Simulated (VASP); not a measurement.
## Ruthenium: cell size against the level of theory

How close do the usual functionals, with and without dispersion, come to the cell of Ruthenium? The levels: PBE, LDA, r2SCAN and PBE + D3(BJ). The start is a cell from a database of measured crystal structures.

Calculated with VASP 6.6.1; PBE; plane waves and PAW (Ru_pv), in the first sound run; inputs show where later runs differ.

**Measured values to reproduce.**

“A solution for 4-propylguaiacol hydrodeoxygenation without ring saturation” (2024, pmc:11283461) quotes from earlier work for Ru, hexagonal close-packed (bulk Ru, literature reference value): lattice constant a (a = b of bulk hcp Ru, quoted experimental value) 2.706 Å [Quoted literature experimental value in the paper's computational methods; no source or …].

## 1. Set-up

Before any relaxation, the start is as follows. It takes space group P6_3/mmc (No. 194, hexagonal). Conventional cell: a = 2.706 Å, b = 2.706 Å, c = 4.282 Å, α = 90.00°, β = 90.00°, γ = 120.00°. Ru has 12 Ru at 2.65 to 2.71 Å nearest.

Coordinates:

```xyz
2
Lattice="2.7058 0.0000 0.0000 -1.3529 2.3433 0.0000 0.0000 0.0000 4.2819" Properties=species:S:1:pos:R:3 pbc="T T T"
Ru    0.0000    1.5622    1.0705
Ru    1.3529    0.7811    3.2114
```

## 2. Relaxation with PBE

The start need not lie at this functional's minimum. ISIF = 3 frees volume, shape and positions, and EDIFFG sets the threshold on forces and stress at which the search stops. PBE, the usual starting point, adds the gradient of the density.

Input file INCAR:

```
SYSTEM = Ru
PREC = Accurate
ENCUT = 520
EDIFF = 1E-06
NELM = 100
ISMEAR = -1
SIGMA = 0.05
LREAL = .FALSE.
ALGO = Normal
GGA = PE
NBANDS = 20
LASPH = .TRUE.
LORBIT = 11
LWAVE = .FALSE.
LCHARG = .FALSE.
KPAR = 2
IBRION = 2
NSW = 60
ISIF = 3
EDIFFG = -0.01
```

Input file POSCAR:

```
Ru
1.0
    2.7058000000      0.0000000000      0.0000000000
   -1.3529000000      2.3432915376      0.0000000000
    0.0000000000      0.0000000000      4.2819000000
Ru
2
Direct
    0.3333333333      0.6666666667      0.2500000000
    0.6666666667      0.3333333333      0.7500000000
```

Input file KPOINTS:

```
Automatic mesh
0
Gamma
9 9 5
0 0 0
```

Potentials, in the order of the species: Ru_pv (PBE family, release 64).

On the command line:

```sh
mpirun -np 2 vasp_std
```

The log of the run:

```text
[banner, memory and clock lines left out]
running    2 mpi-ranks, on    1 nodes
 distrk:  each k-point on    1 cores,    2 groups
 distr:  one band on    1 cores,    1 groups

 POSCAR found type information on POSCAR Ru
 POSCAR found :  1 types and       2 ions
 LDA part: xc-table for (Slater+PW92), standard interpolation
 POSCAR, INCAR and KPOINTS ok, starting setup
 FFT: planning ... GRIDC
 FFT: planning ... GRID_SOFT
 FFT: planning ... GRID
 WAVECAR not read
 entering main loop
       N       E                     dE             d eps       ncg     rms          rms(c)
DAV:   1     0.286898029882E+03    0.28690E+03   -0.17699E+04  1440   0.156E+03
DAV:   2    -0.134868494485E+02   -0.30038E+03   -0.29119E+03  1468   0.461E+02
DAV:   3    -0.197958185737E+02   -0.63090E+01   -0.62636E+01  1628   0.740E+01
DAV:   4    -0.198449446790E+02   -0.49126E-01   -0.49101E-01  1812   0.615E+00
DAV:   5    -0.198456420465E+02   -0.69737E-03   -0.69662E-03  1612   0.650E-01    0.177E+01
DAV:   6    -0.185863656260E+02    0.12593E+01   -0.28785E+00  1612   0.172E+01    0.480E+00
DAV:   7    -0.185014209989E+02    0.84945E-01   -0.43677E-01  1676   0.526E+00    0.102E+00
DAV:   8    -0.184954273386E+02    0.59937E-02   -0.25221E-02  1608   0.108E+00    0.356E-01
DAV:   9    -0.184946248450E+02    0.80249E-03   -0.22352E-03  1640   0.519E-01    0.403E-02
DAV:  10    -0.184946187040E+02    0.61410E-05   -0.19996E-04  1592   0.145E-01    0.344E-02
DAV:  11    -0.184946142592E+02    0.44449E-05   -0.19475E-05  1680   0.422E-02    0.206E-03
DAV:  12    -0.184946141249E+02    0.13423E-06   -0.25807E-07   988   0.488E-03
   1 F= -.18494614E+02 E0= -.18488130E+02  d E =-.184946E+02
 curvature:   0.00 expect dE= 0.000E+00 dE for cont linesearch  0.000E+00
 trial: gam= 0.00000 g(F)=  0.398E-47 g(S)=  0.366E-01 ort = 0.000E+00 (trialstep = 0.100E+01)
 search vector abs. value=  0.366E-01
 bond charge predicted
       N       E                     dE             d eps       ncg     rms          rms(c)
DAV:   1    -0.196839507029E+02   -0.11893E+01   -0.25588E+01  1496   0.571E+01    0.765E+00
DAV:   2    -0.184674904309E+02    0.12165E+01   -0.36438E+00  1448   0.181E+01    0.184E+00
DAV:   3    -0.184510504709E+02    0.16440E-01   -0.16114E-01  1552   0.344E+00    0.767E-01
DAV:   4    -0.184599222780E+02   -0.88718E-02   -0.73437E-03  1584   0.826E-01    0.295E-01
DAV:   5    -0.184617908693E+02   -0.18686E-02   -0.15263E-03  1680   0.291E-01    0.645E-02
DAV:   6    -0.184617785487E+02    0.12321E-04   -0.48504E-05  1624   0.603E-02    0.720E-03
DAV:   7    -0.184617792693E+02   -0.72066E-06   -0.10396E-06  1248   0.714E-03
   2 F= -.18461779E+02 E0= -.18454843E+02  d E =0.328349E-01
[...]
3 F= -.18499255E+02 E0= -.18492662E+02  d E =-.464091E-02
[...]
4 F= -.18499255E+02 E0= -.18492664E+02  d E =-.464098E-02
[...]
5 F= -.18499261E+02 E0= -.18492602E+02  d E =-.635785E-05
 trial-energy change:   -0.000006  1 .order   -0.000007   -0.000029    0.000014
 step:   0.5728(harm=  0.5728)  dis= 0.00000  next Energy=   -18.499265 (dE=-0.968E-05)
 bond charge predicted
       N       E                     dE             d eps       ncg     rms          rms(c)
DAV:   1    -0.184992859022E+02   -0.24477E-04   -0.79928E-04  1484   0.223E-01    0.286E-02
DAV:   2    -0.184992685084E+02    0.17394E-04   -0.23698E-05  1516   0.417E-02    0.112E-02
DAV:   3    -0.184992650561E+02    0.34523E-05   -0.93961E-06  1628   0.207E-02    0.264E-03
DAV:   4    -0.184992651582E+02   -0.10208E-06   -0.26955E-07   840   0.626E-03
   6 F= -.18499265E+02 E0= -.18492627E+02  d E =-.100550E-04
 curvature:  -0.29 expect dE=-0.444E-06 dE for cont linesearch -0.245E-06
 trial: gam= 0.00000 g(F)=  0.954E-49 g(S)=  0.155E-05 ort =-0.538E-05 (trialstep = 0.795E+00)
 search vector abs. value=  0.155E-05
 reached required accuracy - stopping structural energy minimisation
```

Wall time 23 s (2 MPI ranks of Intel Xeon Platinum 8259CL at 2.50GHz (Skylake/Cascade Lake), shared host); peak memory 0.27 GiB; 44 s of CPU time.

Lines that name or quote the potential files are left out of all logs, and their timing lines are given in words.

From OUTCAR (step 2):

```text
ion  position               nearest neighbor table
   1  0.333  0.667  0.250-   2 2.65   2 2.65   2 2.65   2 2.65   2 2.65   2 2.65
   2  0.667  0.333  0.750-   1 2.65   1 2.65   1 2.65   1 2.65   1 2.65   1 2.65

  LATTYP: Found a hexagonal cell.
 ALAT       =     2.7058000000
 C/A-ratio  =     1.5824894671

 Subroutine GETGRP returns: Found 24 space group operations
 (whereof 12 operations were pure point group operations)

The static configuration has the point symmetry D_3d.
 The point group associated with its full space group is D_6h.

 Found     36 irreducible k-points:

   k-points           NKPTS =     36   k-points in BZ     NKDIM =     36   number of bands    NBANDS=     20

   dimension x,y,z NGX =    20 NGY =   20 NGZ =   32
   dimension x,y,z NGXF=    40 NGYF=   40 NGZF=   64

   ENCUT  =  520.0 eV  38.22 Ry    6.18 a.u.   5.03  5.03  7.96*2*pi/ulx,y,z

   NELECT =      28.0000    total number of electrons

 k-points in reciprocal lattice and weights: Automatic mesh
   0.00000000  0.00000000  0.00000000       0.002
   0.11111111 -0.00000000  0.00000000       0.015
   0.22222222  0.00000000  0.00000000       0.015
   0.33333333  0.00000000  0.00000000       0.015
   0.44444444  0.00000000  0.00000000       0.015
   0.11111111  0.11111111  0.00000000       0.015
   0.22222222  0.11111111  0.00000000       0.030
   0.33333333  0.11111111  0.00000000       0.030
   0.44444444  0.11111111  0.00000000       0.015
[...]
0.33333333  0.22222222  0.40000000       0.059
   0.33333333  0.33333333  0.40000000       0.010

 average (electrostatic) potential at core
       1 -67.4424       2 -67.4424

 E-fermi :  12.6985

 k-point     1 :       0.0000    0.0000    0.0000
  band No.  band energies     occupation
    ...
     11      10.2396      2.00000
     12      10.7161      2.00000
     13      10.7161      2.00000
     14      11.2383      2.00000
     15      11.2383      2.00000
     16      13.7633      0.00000
     17      13.7633      0.00000
     18      13.8994      0.00000
     19      22.7606      0.00000
     20      23.0233      0.00000

 k-point     2 :       0.1111   -0.0000    0.0000
  band No.  band energies     occupation
    ...
     12      10.7266      2.00000
     13      10.7705      2.00000
     14      10.9817      2.00000
     15      11.0470      2.00000
     16      11.9383      2.00000
     17      13.9176      0.00000
     18      16.4127      0.00000
     19      22.6934      0.00000
     20      23.0233      0.00000

 k-point     3 :       0.2222    0.0000    0.0000
  band No.  band energies     occupation
    ...
     12      10.4510      2.00000
     13      11.2246      2.00000
     14      11.4137      2.00000
     15      11.6629      2.00000
     16      11.9601      2.00000
     17      14.1888      0.00000
     18      19.2131      0.00000
     19      22.4962      0.00000
     20      23.0266      0.00000

  Total        0.0005121      0.0005121      0.0079887      0.0000000      0.0000000      0.0000000
  in kB        0.0298294      0.0298294      0.4653450      0.0000000      0.0000000      0.0000000
  external PRESSURE =       0.1750013 kB  Pullay stress =       0.0000000 kB

  energy-cutoff  :      520.00
  volume of cell :       27.50
      direct lattice vectors                 reciprocal lattice vectors
     2.718163806  0.000000000  0.000000000     0.367895414  0.212404517  0.000000000
    -1.359081903  2.353998907  0.000000000    -0.000000000  0.424809033  0.000000000
     0.000000000 -0.000000000  4.298605900     0.000000000  0.000000000  0.232633562

 POSITION                                       TOTAL-FORCE (eV/Angst)
 -----------------------------------------------------------------------------------
     -0.00000      1.56933      1.07465         0.000000     -0.000000      0.000000
      1.35908      0.78467      3.22395        -0.000000      0.000000      0.000000
 -----------------------------------------------------------------------------------
    total drift:                               -0.000000      0.000000     -0.000000

  FREE ENERGIE OF THE ION-ELECTRON SYSTEM (eV)
  ---------------------------------------------------
  free  energy   TOTEN  =       -18.4992651582 eV

  energy  without entropy=      -18.4859884936  energy(sigma->0) =      -18.49262683

 reached required accuracy - stopping structural energy minimisation

 total charge
# of ion       s       p       d       tot
------------------------------------------
    1        0.401   6.307   5.934  12.642
    2        0.401   6.307   5.934  12.642
--------------------------------------------------
tot          0.802  12.613  11.868  25.283

[... 3 further parts left out ...]
```

The k-mesh is coarse for a metal. The run keeps the 24 symmetry operations of its start, so it cannot find a distortion of lower symmetry.

The steps of the relaxation:

```csv
step,energy less that of the first step (eV),largest force (eV/Å),pressure (GPa),volume (Å³)
1,0.0000,0.0000,4.20,27.15
2,0.0328,0.0000,-10.89,28.57
3,-0.0046,0.0000,-0.04,27.51
4,-0.0046,0.0000,0.01,27.50
5,-0.0046,0.0000,0.04,27.51
6,-0.0047,0.0000,0.02,27.50
```

```csv
"conventional cell, symmetrised",before,after,change
a (Å),2.706,2.718,+0.5 %
b (Å),2.706,2.718,+0.5 %
c (Å),4.282,4.299,+0.4 %
volume (Å³/atom),13.57,13.75,+1.3 %
```

The relaxed structure:

```cif
data_structure
_symmetry_space_group_name_H-M 'P 1'
_symmetry_Int_Tables_number 1
_cell_length_a 2.7182
_cell_length_b 2.7182
_cell_length_c 4.2986
_cell_angle_alpha 90.000
_cell_angle_beta 90.000
_cell_angle_gamma 120.000
_cell_volume 27.50
loop_
_atom_site_label
_atom_site_type_symbol
_atom_site_fract_x
_atom_site_fract_y
_atom_site_fract_z
_atom_site_occupancy
Ru1 Ru 0.33333 0.66667 0.25000 1
Ru2 Ru 0.66667 0.33333 0.75000 1
```

Numbers from this step:

| Quantity | Value |
| --- | --- |
| electrons | 28 |
| bands | 20 |
| irreducible k-points | 36 |
| symmetry operations | 24 |
| free energy (TOTEN) | -18.50 eV |
| energy at zero smearing | -18.49 eV |
| Fermi energy | 12.70 eV |
| pressure | 0.01750 GPa |
| metallic | yes |
| SCF cycles over all ionic steps | 37 |

It ends with forces that vanish by symmetry and a pressure of 0.02 GPa. The volume lies +1.3 % from that of the database's start. The conventional cell has a = 2.718 and c = 4.299 Å.

## 3. Relaxation with LDA

This step: LDA; plane waves and PAW (Ru_pv) (VASP 6.6.1).

LDA, the lowest rung, knows the local density alone.

Edit INCAR of step 2 so:

```diff
@@ -9,3 +9,3 @@
 ALGO = Normal
-GGA = PE
+GGA = CA
 NBANDS = 20
```

POSCAR is that of step 2.

KPOINTS is that of step 2.

On the command line:

```sh
mpirun -np 2 vasp_std
```

The log of the run:

```text
[banner, memory and clock lines left out]
running    2 mpi-ranks, on    1 nodes
 distrk:  each k-point on    1 cores,    2 groups
 distr:  one band on    1 cores,    1 groups

 POSCAR found type information on POSCAR Ru
 POSCAR found :  1 types and       2 ions
|                                                                             |
|               ----> ADVICE to this user running VASP <----                  |
|                                                                             |
|     You enforced a specific xc type in the INCAR file but a different       |
|     [... a line on the potential file left out ...]
|     I HOPE YOU KNOW WHAT YOU ARE DOING!                                     |
|                                                                             |

 LDA part: xc-table for (Slater(with rela. corr.)+CA(PZ))
 , standard interpolation
 POSCAR, INCAR and KPOINTS ok, starting setup
 FFT: planning ... GRIDC
 FFT: planning ... GRID_SOFT
 FFT: planning ... GRID
 WAVECAR not read
 entering main loop
       N       E                     dE             d eps       ncg     rms          rms(c)
DAV:   1     0.283530656539E+03    0.28353E+03   -0.17633E+04  1440   0.155E+03
DAV:   2    -0.168432926327E+02   -0.30037E+03   -0.29117E+03  1468   0.461E+02
DAV:   3    -0.231931971257E+02   -0.63499E+01   -0.63029E+01  1628   0.741E+01
DAV:   4    -0.232427338649E+02   -0.49537E-01   -0.49510E-01  1836   0.612E+00
DAV:   5    -0.232434236286E+02   -0.68976E-03   -0.68897E-03  1608   0.638E-01    0.205E+01
DAV:   6    -0.215373782965E+02    0.17060E+01   -0.39873E+00  1696   0.199E+01    0.478E+00
DAV:   7    -0.214488796931E+02    0.88499E-01   -0.80351E-01  1668   0.613E+00    0.763E-01
DAV:   8    -0.214399123191E+02    0.89674E-02   -0.23884E-02  1608   0.132E+00    0.444E-01
DAV:   9    -0.214367674788E+02    0.31448E-02   -0.41931E-03  1660   0.742E-01    0.689E-02
DAV:  10    -0.214367367306E+02    0.30748E-04   -0.30872E-04  1600   0.175E-01    0.205E-02
DAV:  11    -0.214367429214E+02   -0.61908E-05   -0.73096E-06  1708   0.257E-02    0.353E-03
DAV:  12    -0.214367429266E+02   -0.52109E-08   -0.62109E-07   996   0.753E-03
   1 F= -.21436743E+02 E0= -.21430309E+02  d E =-.214367E+02
 curvature:   0.00 expect dE= 0.000E+00 dE for cont linesearch  0.000E+00
 trial: gam= 0.00000 g(F)=  0.165E-47 g(S)=  0.278E+00 ort = 0.000E+00 (trialstep = 0.100E+01)
 search vector abs. value=  0.278E+00
 bond charge predicted
       N       E                     dE             d eps       ncg     rms          rms(c)
DAV:   1    -0.295953961836E+02   -0.81587E+01   -0.18902E+02  1556   0.150E+02    0.427E+01
DAV:   2    -0.214511386754E+02    0.81443E+01   -0.20135E+01  1488   0.476E+01    0.545E+00
DAV:   3    -0.209880985725E+02    0.46304E+00   -0.18223E+00  1620   0.126E+01    0.624E+00
DAV:   4    -0.210415701435E+02   -0.53472E-01   -0.23145E-01  1584   0.294E+00    0.243E+00
DAV:   5    -0.210550550496E+02   -0.13485E-01   -0.11886E-02  1684   0.855E-01    0.242E-01
DAV:   6    -0.210549278614E+02    0.12719E-03   -0.11083E-03  1548   0.356E-01    0.635E-02
DAV:   7    -0.210548738348E+02    0.54027E-04   -0.17863E-04  1552   0.124E-01    0.187E-02
DAV:   8    -0.210548719078E+02    0.19271E-05   -0.49537E-06  1576   0.209E-02    0.563E-03
DAV:   9    -0.210548718600E+02    0.47798E-07   -0.41130E-07   856   0.695E-03
   2 F= -.21054872E+02 E0= -.21049173E+02  d E =0.381871E+00
[...]
3 F= -.21470346E+02 E0= -.21464092E+02  d E =-.336033E-01
[...]
4 F= -.21470421E+02 E0= -.21464174E+02  d E =-.336784E-01
[...]
5 F= -.21470417E+02 E0= -.21464173E+02  d E =-.336743E-01
[...]
6 F= -.21470379E+02 E0= -.21464230E+02  d E =0.384883E-04
 trial-energy change:    0.000038  1 .order    0.000046   -0.000100    0.000191
 step:   0.3204(harm=  0.2906)  dis= 0.00000  next Energy=   -21.470436 (dE=-0.192E-04)
 bond charge predicted
       N       E                     dE             d eps       ncg     rms          rms(c)
DAV:   1    -0.214710341769E+02   -0.65627E-03   -0.15293E-02  1504   0.125E+00    0.211E-01
DAV:   2    -0.214704650116E+02    0.56917E-03   -0.14561E-03  1488   0.378E-01    0.411E-02
DAV:   3    -0.214704331264E+02    0.31885E-04   -0.10433E-04  1584   0.862E-02    0.216E-02
DAV:   4    -0.214704343691E+02   -0.12427E-05   -0.91327E-06  1672   0.243E-02    0.508E-03
DAV:   5    -0.214704347536E+02   -0.38451E-06   -0.96072E-07  1008   0.949E-03
   7 F= -.21470435E+02 E0= -.21464226E+02  d E =-.175274E-04
 curvature:  -0.14 expect dE=-0.149E-05 dE for cont linesearch -0.740E-07
 trial: gam= 0.02180 g(F)=  0.108E-46 g(S)=  0.103E-04 ort = 0.774E-05 (trialstep = 0.743E+00)
 search vector abs. value=  0.107E-04
 reached required accuracy - stopping structural energy minimisation
```

It took 25 s on 2 MPI ranks; peak memory 0.26 GiB.

OUTCAR, selected parts (step 3):

```text
 Found     36 irreducible k-points:

   NELECT =      28.0000    total number of electrons

 E-fermi :  13.3061

 k-point     1 :       0.0000    0.0000    0.0000
  band No.  band energies     occupation
    ...
     11      10.6340      2.00000
     12      11.1562      2.00000
     13      11.1562      2.00000
     14      11.7293      2.00000
     15      11.7293      2.00000
     16      14.4562      0.00000
     17      14.4562      0.00000
     18      14.5448      0.00000
     19      23.1820      0.00000
     20      23.2288      0.00000

 k-point     2 :       0.1111   -0.0000    0.0000
  band No.  band energies     occupation
    ...
     12      11.1750      2.00000
     13      11.2069      2.00000
     14      11.4495      2.00000
     15      11.5138      2.00000
     16      12.4974      2.00000
     17      14.6288      0.00000
     18      17.2244      0.00000
     19      23.1778      0.00000
     20      23.2287      0.00000

  Total       -0.0138272     -0.0138272      0.0066816     -0.0000000      0.0000000      0.0000000
  in kB       -0.8439858     -0.8439858      0.4078327     -0.0000000      0.0000000      0.0000000
  external PRESSURE =      -0.4267130 kB  Pullay stress =       0.0000000 kB

  energy-cutoff  :      520.00
  volume of cell :       26.25
      direct lattice vectors                 reciprocal lattice vectors
     2.675751395 -0.000000000  0.000000000     0.373726798  0.215771267  0.000000000
    -1.337875698  2.317268683 -0.000000000     0.000000000  0.431542534  0.000000000
     0.000000000 -0.000000000  4.233376887     0.000000000  0.000000000  0.236218042

 POSITION                                       TOTAL-FORCE (eV/Angst)
 -----------------------------------------------------------------------------------
     -0.00000      1.54485      1.05834         0.000000      0.000000      0.000000
      1.33788      0.77242      3.17503        -0.000000     -0.000000      0.000000
 -----------------------------------------------------------------------------------
    total drift:                               -0.000000      0.000000     -0.000000

  FREE ENERGIE OF THE ION-ELECTRON SYSTEM (eV)
  ---------------------------------------------------
  free  energy   TOTEN  =       -21.4704347536 eV

  energy  without entropy=      -21.4580169594  energy(sigma->0) =      -21.46422586

 total charge
# of ion       s       p       d       tot
------------------------------------------
    1        0.410   6.341   5.992  12.743
    2        0.410   6.341   5.992  12.743
--------------------------------------------------
tot          0.820  12.683  11.985  25.487

[... 9 parts as in an earlier step ...]

[... 5 further parts left out ...]
```

CONTCAR:

```
Ru
   1.00000000000000
     2.6757513953347130   -0.0000000000000000    0.0000000000000000
    -1.3378756976673565    2.3172686826102509   -0.0000000000000000
     0.0000000000000000   -0.0000000000000000    4.2333768872528301
  Ru
     2
Direct
     0.3333333332999970    0.6666666667000030    0.2500000000000000
     0.6666666667000030    0.3333333332999970    0.7500000000000000
```

The PAW data sets were made with PBE, though LDA sets exist; this is a small mismatch.

Relaxation path:

```csv
step,energy less that of the first step (eV),largest force (eV/Å),pressure (GPa),volume (Å³)
1,0.0000,0.0000,-11.56,27.15
2,0.3819,0.0000,53.49,23.48
3,-0.0336,0.0000,-0.60,26.29
4,-0.0337,0.0000,-0.07,26.25
5,-0.0337,0.0000,0.16,26.23
6,-0.0336,0.0000,-0.51,26.28
7,-0.0337,0.0000,-0.04,26.25
```

```csv
"conventional cell, symmetrised",before,after,change
a (Å),2.706,2.676,-1.1 %
b (Å),2.706,2.676,-1.1 %
c (Å),4.282,4.233,-1.1 %
volume (Å³/atom),13.57,13.12,-3.3 %
```

Final coordinates:

```
Ru
1.0
     2.67575    0.00000    0.00000
    -1.33788    2.31727    0.00000
     0.00000    0.00000    4.23338
Ru
2
Direct
  0.33333 0.66667 0.25000
  0.66667 0.33333 0.75000
```

Numbers from this step:

* free energy (TOTEN): -21.47 eV
* energy at zero smearing: -21.46 eV
* Fermi energy: 13.31 eV
* pressure: -0.04267 GPa
* SCF cycles over all ionic steps: 49

It ends at 13.12 Å³/atom, -3.3 % from the start, with -0.04 GPa left. The conventional cell has a = 2.676 and c = 4.233 Å.

(Part 1 of 2 ends here.)

[Lines on the potential files, build, host, timing and source positions are cut from VASP's logs without a mark.]

[Logs are printed without paths, hosts, clocks, repeated set-up lines and the standing remarks that a program may print on its own settings, such as how far it seeks lower states.]

[Hosts, paths, dates, database ids (printed as entryN), source tags and the programs' standing remarks are cut or masked in the printed files.]

[A measured line is paired with the nearest computed mode of its activity, which favours agreement.]

[In band tables of VASP the shares of atoms and orbitals are scaled to a sum of 1 inside the atoms' spheres.]
